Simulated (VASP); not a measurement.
# GaN: restarted molecular dynamics, 2 variants

GaN, P6_3mc (no. 186), 8 atoms in the cell. PBE, molecular dynamics; PAW potentials Ga, N (PBE set).

| Restart from | Temperature at the end (K) | The same without a restart (K) | Potential energy at the end (eV/atom) | The same without a restart (eV/atom) | Electronic steps in the first step after the restart | Time (s) |
|---|---|---|---|---|---|---|
| CONTCAR with velocities, WAVECAR read | 770.0 | 770.0 | -5.93471 | -5.93470 | 4 | 202 |
| CONTCAR with velocities, no WAVECAR | 770.0 | 770.0 | -5.93471 | -5.93470 | 14 | 199 |

Limits: 60 fs of 8 atoms are too short for converged averages; the cell is only 3.2 Å across, so each atom moves in step with near copies of itself.

## Input of the first row

INCAR.step1:
```
  GGA = PE
  PREC = Normal
  ENCUT = 400
  EDIFF = 1E-6
  NELMIN = 4
  NELM = 60
  ALGO = Normal
  LREAL = Auto
  LASPH = T
  ISMEAR = 0
  SIGMA = 0.05
  ISYM = 0
  LWAVE = T
  LCHARG = F
  IBRION = 0
  NSW = 30
  POTIM = 1.0
  TEBEG = 1600
  ISIF = 2
  RANDOM_SEED = 643386 0 0
  MDALGO = 2
  SMASS = -3
  KPAR = 2
```

INCAR.step2, as INCAR.step1 but for:
```
- LWAVE = T
+ LWAVE = F
```

KPOINTS:
```
k-points
0
Gamma
  3 2 2
```

POSCAR.step1:
```
GaN
1.0
    3.1800000000      0.0000000000      0.0000000000
    0.0000000000      5.5079215680      0.0000000000
    0.0000000000      0.0000000000      5.1660000000
Ga N
4 4
Direct
    0.5000000000      0.1666666666      0.5000000000
    0.0000000001      0.6666666666      0.5000000000
    0.0000000000      0.3333333333      0.0000000000
    0.4999999999      0.8333333333      0.0000000000
    0.5000000000      0.1666666666      0.8750000000
    0.0000000001      0.6666666666      0.8750000000
    0.0000000000      0.3333333333      0.3750000000
    0.4999999999      0.8333333333      0.3750000000
```

Commands (each step's output is kept before the next begins):
```
cat potpaw_PBE.64/Ga/POTCAR potpaw_PBE.64/N/POTCAR > POTCAR
cp INCAR.step1 INCAR
cp POSCAR.step1 POSCAR
mpirun -np 2 vasp_std > vasp.out
cp CONTCAR POSCAR
cp INCAR.step2 INCAR
mpirun -np 2 vasp_std > vasp.out
```

Changes of the last row against the first:
```
(step 1)
- LWAVE = True
+ LWAVE = False
```

VASP 6.6.1 took 202 s on 2 cores (AMD EPYC 7R43 (Zen 3)), a shared host.
